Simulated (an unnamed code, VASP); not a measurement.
# LiBr in two plane-wave programs, part 2 of 2

Wanted: the spread between two codes on one cell, functional and k mesh. The cell is taken from a series of VASP runs on this material, whose earlier steps may have relaxed, scaled or displaced it; both programs get it as it stands.

VASP 6.6.1 and the unnamed code.

So far: Set-up; VASP: elastic constants, LDA.

## (3) the unnamed code: elastic constants, LDA

Level of this step: the unnamed code beside VASP: Kohn-Sham DFT, plane waves, LDA (unnamed code).

The unnamed code runs on its default PAW (the set named soft_2) files.

The same cell, functional (in two slightly different forms), mesh and smearing now go to the unnamed code, which takes its cutoff from its data sets.

input.yaml reads:

```yaml
crystal:
  lattice:
    - [0.0, 2.6544075579, 2.6544075579]
    - [2.6544075579, 0.0, 2.6544075579]
    - [2.6544075579, 2.6544075579, 0.0]
  atoms:
    - { symbol: Br, position: [0.5, 0.5, 0.5] }
    - { symbol: Li, position: [0.0, 0.0, 0.0] }
hamiltonian:
  xc: lda
  pseudopotentials: { kind: paw }
kpoints:
  mp_grid: { grid: [8, 8, 8] }
scf:
  occupations: { method: gaussian, width: 0.03 }
elastic:
  mode: relaxed_ion
  stencil: two_point
output:
  forces: true
  stress: true
```

Run with:

```console
$ dft run input.yaml --threads 4 --pin off --max-ram 9216MiB --backend cpu --events-out ev --progress --plain --runs-dir out
```

Numbers of over 12 decimals in the logs are rounded to 6 here.

The log of the run:

```text
Engine: dft, aarch64-unknown-linux-gnu
Pseudopotentials: kind: paw
Pseudopotential: Br, paw, valence charge 7, recommended cutoff 420 eV (normal), Br.paw
Pseudopotential: Li, paw, valence charge 3, recommended cutoff 420 eV (normal), Li.paw
Functional definition: SPW92
  exchange = slater_x
  correlation = pw_c
Crystal: 2 atoms, lattice volume = 37.405 Å³
Basis set: ecut = 420 eV, 725 PW (Γ)
Bands: 9, of which v1, the nominal top of the filled ones, is band 5 counted from 1 (4 counted from 0)
Symmetry: 48 space group operations
Space group: Fm-3m (ITA 225), of the structure as read, at distance tolerance 3.3e-5 Å
k-points: 29 of 512
Non-local potential: Br, projectors of the file, l = 0: 2, l = 1: 2, l = 2: 2
Non-local potential: Li, projectors of the file, l = 0: 3, l = 1: 2, l = 2: 1
PAW form: soft (Blöchl's): semilocal exchange-correlation on the pseudo side does not see the compensation charge
PAW frozen core: Br, regenerated for the run's functional, and the local potential with it (the file was generated under x = pbe(κ = 0.804, μ = 0.219515), c = pbe(β = 0.066725))
PAW one-centre angular grid: Br, 110 points (default); XC on 64 Gauss nodes
PAW one-centre angular grid: Li, 110 points (default); XC on 64 Gauss nodes
Initial density: superposition of atomic densities (neutral atoms: chi_scale 0, normalization atom), corrected by the library's trained network
Initial wavefunctions: pseudopotential atomic-orbital guess
Functional: x = slater, c = lda
SCF iter   1: F=—  HF=-2898.681532 eV  |F-HF|=—  |Δ(HF+E_count)|=         —  Δρ=5.13e-3  dr2=4.25e-3  ethr=1.77e-3  ⟨swp⟩=5.0  Hψ=1911  notcnv=0
preconditioner: auto → none  [insulator: Δε(μ)=5.156 eV  Ē_g=13.289 eV  σ=0.030 eV  W_gap=1.00  n_scr=8 (ndim 8)  ℏωp=17.2 eV  f_vac=0.000  D(μ)=0.00/eV (n_scr^D=0)  ε∞_Penn≈2.7]
SCF iter   2: F=—  HF=-2898.677374 eV  |F-HF|=—  |Δ(HF+E_count)|=   4.16e-3  Δρ=2.32e-3  dr2=9.31e-4  ethr=4.25e-5  ⟨swp⟩=2.0  Hψ=728  notcnv=0
SCF iter   3: F=—  HF=-2898.676555 eV  |F-HF|=—  |Δ(HF+E_count)|=   8.19e-4  Δρ=1.59e-4  dr2=4.63e-6  ethr=9.31e-6  ⟨swp⟩=2.0  Hψ=480  notcnv=0
SCF iter   4: F=—  HF=-2898.676556 eV  |F-HF|=—  |Δ(HF+E_count)|=   4.68e-7  Δρ=2.42e-5  dr2=3.83e-7  ethr=4.63e-8  ⟨swp⟩=2.5  Hψ=381  notcnv=0
SCF iter   5: F=—  HF=-2898.676555 eV  |F-HF|=—  |Δ(HF+E_count)|=   4.45e-7  Δρ=5.78e-6  dr2=3.60e-9  ethr=3.83e-9  ⟨swp⟩=2.0  Hψ=369  notcnv=0
SCF iter   6: F=—  HF=-2898.676555 eV  |F-HF|=—  |Δ(HF+E_count)|=  5.86e-10  Δρ=1.20e-6  dr2=1.51e-10  ethr=3.60e-11  ⟨swp⟩=1.9  Hψ=314  notcnv=0
SCF iter   7: F=-2898.676555 eV  HF=-2898.676555 eV  |F-HF|=1.36e-12  |Δ(HF+E_count)|=  7.73e-12  Δρ=2.18e-8  dr2=9.77e-14  ethr=1.00e-12  ⟨swp⟩=5.0  Hψ=1248  notcnv=0
SCF 1 converged in 7 iterations: F = -2898.676555 eV  dr2 = 9.77e-14
  greatest PAW one-centre occupation: 1.000 electrons in one spin orbital (limit 2), on the Li atom at site 1 (counted from 0), in its partial waves of l = 0
Crystal: 2 atoms, lattice volume = 37.330 Å³
Symmetry: 16 space group operations
k-points: 59 of 512
Initial density: handed on by an earlier stage of this run
Initial wavefunctions: those handed on with the density
iter 1 solved again at ethr=1.94e-8 eV; its pass at ethr=3.10e-3 eV (dr2=1.94e-6 eV) is discarded
SCF iter   1: F=—  HF=-2898.676517 eV  |F-HF|=—  |Δ(HF+E_count)|=         —  Δρ=8.54e-5  dr2=3.41e-6  ethr=1.94e-8  ⟨swp⟩=3.0  Hψ=4766  notcnv=0
preconditioner: auto → none  [insulator: Δε(μ)=5.161 eV  Ē_g=13.299 eV  σ=0.030 eV  W_gap=1.00  n_scr=8 (ndim 8)  ℏωp=17.2 eV  f_vac=0.000  D(μ)=0.00/eV (n_scr^D=0)  ε∞_Penn≈2.7]
SCF iter   2: F=—  HF=-2898.676515 eV  |F-HF|=—  |Δ(HF+E_count)|=   1.55e-6  Δρ=3.72e-5  dr2=6.05e-7  ethr=1.94e-8  ⟨swp⟩=2.0  Hψ=767  notcnv=0
[...]
SCF 2 converged in 6 iterations: F = -2898.676514 eV  dr2 = 3.84e-14
Crystal: 2 atoms, lattice volume = 37.480 Å³
[...]
preconditioner: auto → none  [insulator: Δε(μ)=5.139 eV  Ē_g=13.279 eV  σ=0.030 eV  W_gap=1.00  n_scr=8 (ndim 8)  ℏωp=17.2 eV  f_vac=0.000  D(μ)=0.00/eV (n_scr^D=0)  ε∞_Penn≈2.7]
[...]
SCF 3 converged in 5 iterations: F = -2898.676534 eV  dr2 = 3.36e-15
Symmetry: 8 space group operations
k-points: 95 of 512
[...]
preconditioner: auto → none  [insulator: Δε(μ)=5.147 eV  Ē_g=13.289 eV  σ=0.030 eV  W_gap=1.00  n_scr=8 (ndim 8)  ℏωp=17.2 eV  f_vac=0.000  D(μ)=0.00/eV (n_scr^D=0)  ε∞_Penn≈2.7]
SCF iter   2: F=—  HF=-2898.676541 eV  |F-HF|=—  |Δ(HF+E_count)|=   1.83e-7  Δρ=1.84e-5  dr2=2.89e-8  ethr=1.37e-9  ⟨swp⟩=1.6  Hψ=1008  notcnv=0
SCF iter   3: F=—  HF=-2898.676541 eV  |F-HF|=—  |Δ(HF+E_count)|=   6.83e-8  Δρ=1.21e-6  dr2=1.87e-10  ethr=2.89e-10  ⟨swp⟩=2.3  Hψ=1353  notcnv=0
SCF iter   4: F=—  HF=-2898.676541 eV  |F-HF|=—  |Δ(HF+E_count)|=  2.29e-10  Δρ=9.87e-8  dr2=3.01e-12  ethr=1.87e-12  ⟨swp⟩=2.2  Hψ=1261  notcnv=0
SCF iter   5: F=—  HF=-2898.676541 eV  |F-HF|=—  |Δ(HF+E_count)|=  1.36e-12  Δρ=1.64e-8  dr2=1.32e-13  ethr=1.00e-12  ⟨swp⟩=5.5  Hψ=3060  notcnv=0
SCF iter   6: F=-2898.676541 eV  HF=-2898.676541 eV  |F-HF|=4.55e-13  |Δ(HF+E_count)|=  4.55e-13  Δρ=4.27e-9  dr2=9.76e-16  ethr=1.00e-12  ⟨swp⟩=4.7  Hψ=2533  notcnv=0
SCF 4 converged in 6 iterations: F = -2898.676541 eV  dr2 = 9.76e-16
iter 1 solved again at ethr=3.48e-11 eV; its pass at ethr=3.10e-3 eV (dr2=3.48e-9 eV) is discarded
SCF iter   1: F=—  HF=-2898.676541 eV  |F-HF|=—  |Δ(HF+E_count)|=         —  Δρ=2.11e-5  dr2=3.50e-9  ethr=3.48e-11  ⟨swp⟩=2.1  Hψ=7141  notcnv=0
preconditioner: auto → none  [insulator: Δε(μ)=5.146 eV  Ē_g=13.289 eV  σ=0.030 eV  W_gap=1.00  n_scr=8 (ndim 8)  ℏωp=17.2 eV  f_vac=0.000  D(μ)=0.00/eV (n_scr^D=0)  ε∞_Penn≈2.7]
SCF iter   2: F=—  HF=-2898.676541 eV  |F-HF|=—  |Δ(HF+E_count)|=   1.43e-7  Δρ=1.06e-5  dr2=8.74e-10  ethr=3.48e-11  ⟨swp⟩=1.0  Hψ=855  notcnv=0
SCF iter   3: F=—  HF=-2898.676542 eV  |F-HF|=—  |Δ(HF+E_count)|=   4.78e-8  Δρ=7.72e-8  dr2=3.01e-12  ethr=8.74e-12  ⟨swp⟩=1.0  Hψ=857  notcnv=0
SCF iter   4: F=-2898.676542 eV  HF=-2898.676542 eV  |F-HF|=1.36e-12  |Δ(HF+E_count)|=  3.64e-12  Δρ=7.48e-9  dr2=6.76e-15  ethr=1.00e-12  ⟨swp⟩=5.5  Hψ=3015  notcnv=0
SCF 5 converged in 4 iterations: F = -2898.676542 eV  dr2 = 6.76e-15
SCF converged after 7 iterations
Free energy (F): -2898.676555 eV
Harris-Foulkes:  -2898.676555 eV  (|F-HF|=1.36e-12)
Internal energy: -2898.676555 eV  (E = F + TS)
E sigma→0 (E₀):  -2898.676555 eV
Fermi energy:    5.356179 eV
--- Per-component energies (eV) ---
  E_band       = -94.653409
  E_kinetic    = 157.240962
  E_local      = -293.184329  (includes V_loc(G=0)·N_el)
  E_nonlocal   = 38.987863
  E_hartree    = 73.128338
  E_xc         = -273.162537
  E_vxc        = -120.353813  (∫ρ·V_xc dr)
  E_paw        = -2179.177872  (= ΣΔE_a)
  E_vpaw       = -23.600764  (= ΣTr[D̂ρ^β])
  E_aug_tail   = -0.000004  (compensation charges beyond the density's cutoff)
  E_ewald      = -422.715489
  E_core_change = 0.206511  (= ΣΔE_core)
  E_smearing   = -0.000000  (= −TS)
  E_closure    = -0.000000  (closes the sum)
  Σ components = -2898.676555   (vs F -2898.676555, Δ=0.00e0)
--- Forces (eV/Å), atoms counted from 1 ---
  atom   1  Br     0.00000000    -0.00000000    -0.00000000
  atom   2  Li    -0.00000000     0.00000000     0.00000000
  max |Σ_I F_I| component: 1.21e-29 eV/Å
--- Stress (GPa, compression-positive) ---
        0.024122       0.000000       0.000000
        0.000000       0.024122      -0.000000
        0.000000       0.000000       0.024122
  P = ⅓ Tr σ = 0.0241 GPa (0.241 kbar)
--- Band table (eV; the first three rows and the last of 29) ---
  k-point 0: bands = ["-40.4078", "-11.1124", "2.7792", "2.7792", "2.7792", "7.9329", "13.2418", "13.2418", "13.2418"]
  k-point 1: bands = ["-40.4075", "-11.0320", "2.0809", "2.7275", "2.7275", "8.4783", "12.5029", "13.0874", "13.0874"]
  k-point 2: bands = ["-40.4067", "-10.8261", "0.7939", "2.6113", "2.6113", "8.7721", "11.8795", "11.8795", "12.7962"]
  k-point 28: bands = ["-40.4049", "-10.2460", "0.1676", "0.1676", "1.4072", "11.0283", "11.3028", "12.3572", "12.3572"]
--- Elastic constants: 2 strain directions × 2 members + reference (group order 48) ---
  dense FFT box of the reference and of every strained cell: 27×27×27
  strains applied: 11, 23; error gains: componentwise 1.00 (the most a stress slope's error grows in a printed constant), spectral 1.73 (1 for all six strains in a standard setting)
  C = ∂σ_k/∂η_j (tension-positive GPa; Voigt order 11 22 33 23 13 12):
        62.250     18.989     18.989     -0.000     -0.000     -0.000
        18.989     62.250     18.989     -0.000     -0.000      0.000
        18.989     18.989     62.250     -0.000      0.000      0.000
        -0.000      0.000      0.000     22.118     -0.000     -0.000
        -0.000      0.000      0.000      0.000     22.118      0.000
        -0.000      0.000     -0.000     -0.000     -0.000     22.118
  reference stress σ⁰ (GPa):     -0.024     -0.024     -0.024     -0.000     -0.000     -0.000
  C* (energy form; C + prestress term) asymmetry max|C*_kj − C*_jk| = 7.105e-15 GPa — a small one proves nothing (zero by symmetry where the batch's group is 432, −43m or m−3m); a large one is finite-difference/SCF noise where every solve meets its electron count
  moduli (Voigt/Reuss/Hill, GPa): K = 33.41/33.41/33.41   G = 21.92/21.92/21.92   E = 53.96   ν = 0.231
  mechanically stable: yes (min eigenvalue of sym C = 22.12 GPa)
  strain η (Voigt 11):  stress-route row diagonal C_11 = 62.25 GPa, energy-path curvature d²(F+E_count+ΔE)/dδ²/Ω₀ = 62.27 GPa
         δ    σ_11 (GPa)             F (eV)   n_scf  n_hpsi   n_pw
    -2.000e-3      -0.1502       -2898.6765143       6   10512    743   relax 0 steps, max|allowed force component| 3.20e-31 eV/Å
     2.000e-3       0.0988       -2898.6765343       5    8974    745   relax 0 steps, max|allowed force component| 5.05e-31 eV/Å
  strain η (Voigt 23):  stress-route row diagonal C_44 = 22.12 GPa, energy-path curvature d²(F+E_count+ΔE)/dδ²/Ω₀ = 22.15 GPa
         δ    σ_23 (GPa)             F (eV)   n_scf  n_hpsi   n_pw
    -2.000e-3      -0.0443       -2898.6765415       6   18132    745   relax 0 steps, max|allowed force component| 1.68e-30 eV/Å
     2.000e-3       0.0442       -2898.6765415       4   13220    745   relax 0 steps, max|allowed force component| 9.86e-32 eV/Å
```

Elapsed: 2.4 s, on 4 threads of Arm Neoverse V1, shared host; peak memory 0.33 GiB; 8 s of CPU time.

The run ends at a pressure of 0.02 GPa.

## (4) Side by side

Known differences besides the potentials themselves: the two LDA forms differ slightly; the cutoff is 420 eV in the unnamed code and 1000 eV in VASP; VASP's log shows a relativistic correction to its local exchange, the unnamed code's none. Total energies have different zeros and are not compared.

The two programs side by side:

| quantity | unnamed code | VASP | difference |
| --- | --- | --- | --- |
| C11 (GPa) | 62.2 | 62.6 | -0.53 % |
| C22 (GPa) | 62.2 | 62.6 | -0.53 % |
| C33 (GPa) | 62.2 | 62.6 | -0.53 % |
| C12 (GPa) | 19.0 | 18.9 | +0.21 % |
| C13 (GPa) | 19.0 | 18.9 | +0.21 % |
| C23 (GPa) | 19.0 | 18.9 | +0.21 % |
| C44 (GPa) | 22.1 | 22.2 | -0.49 % |
| C55 (GPa) | 22.1 | 22.2 | -0.49 % |
| C66 (GPa) | 22.1 | 22.2 | -0.49 % |

## (5) Results

```yaml
difference_in_c11_elastic_constants_lda: -0.53 %
```

In words: The difference in C11 is -0.53 % (elastic constants, LDA), within the 5 % picked in this series as the mark of a large difference. How closely two codes agree says nothing of how well the functional describes the real material.

[Lines on the potential files, build, host, timing and source positions are cut from VASP's logs without a mark.]

[Logs are printed without paths, hosts, clocks, repeated set-up lines and the standing remarks that a program may print on its own settings, such as how far it seeks lower states.]

[Hosts, paths, dates, database ids (printed as entryN), source tags and the programs' standing remarks are cut or masked in the printed files.]
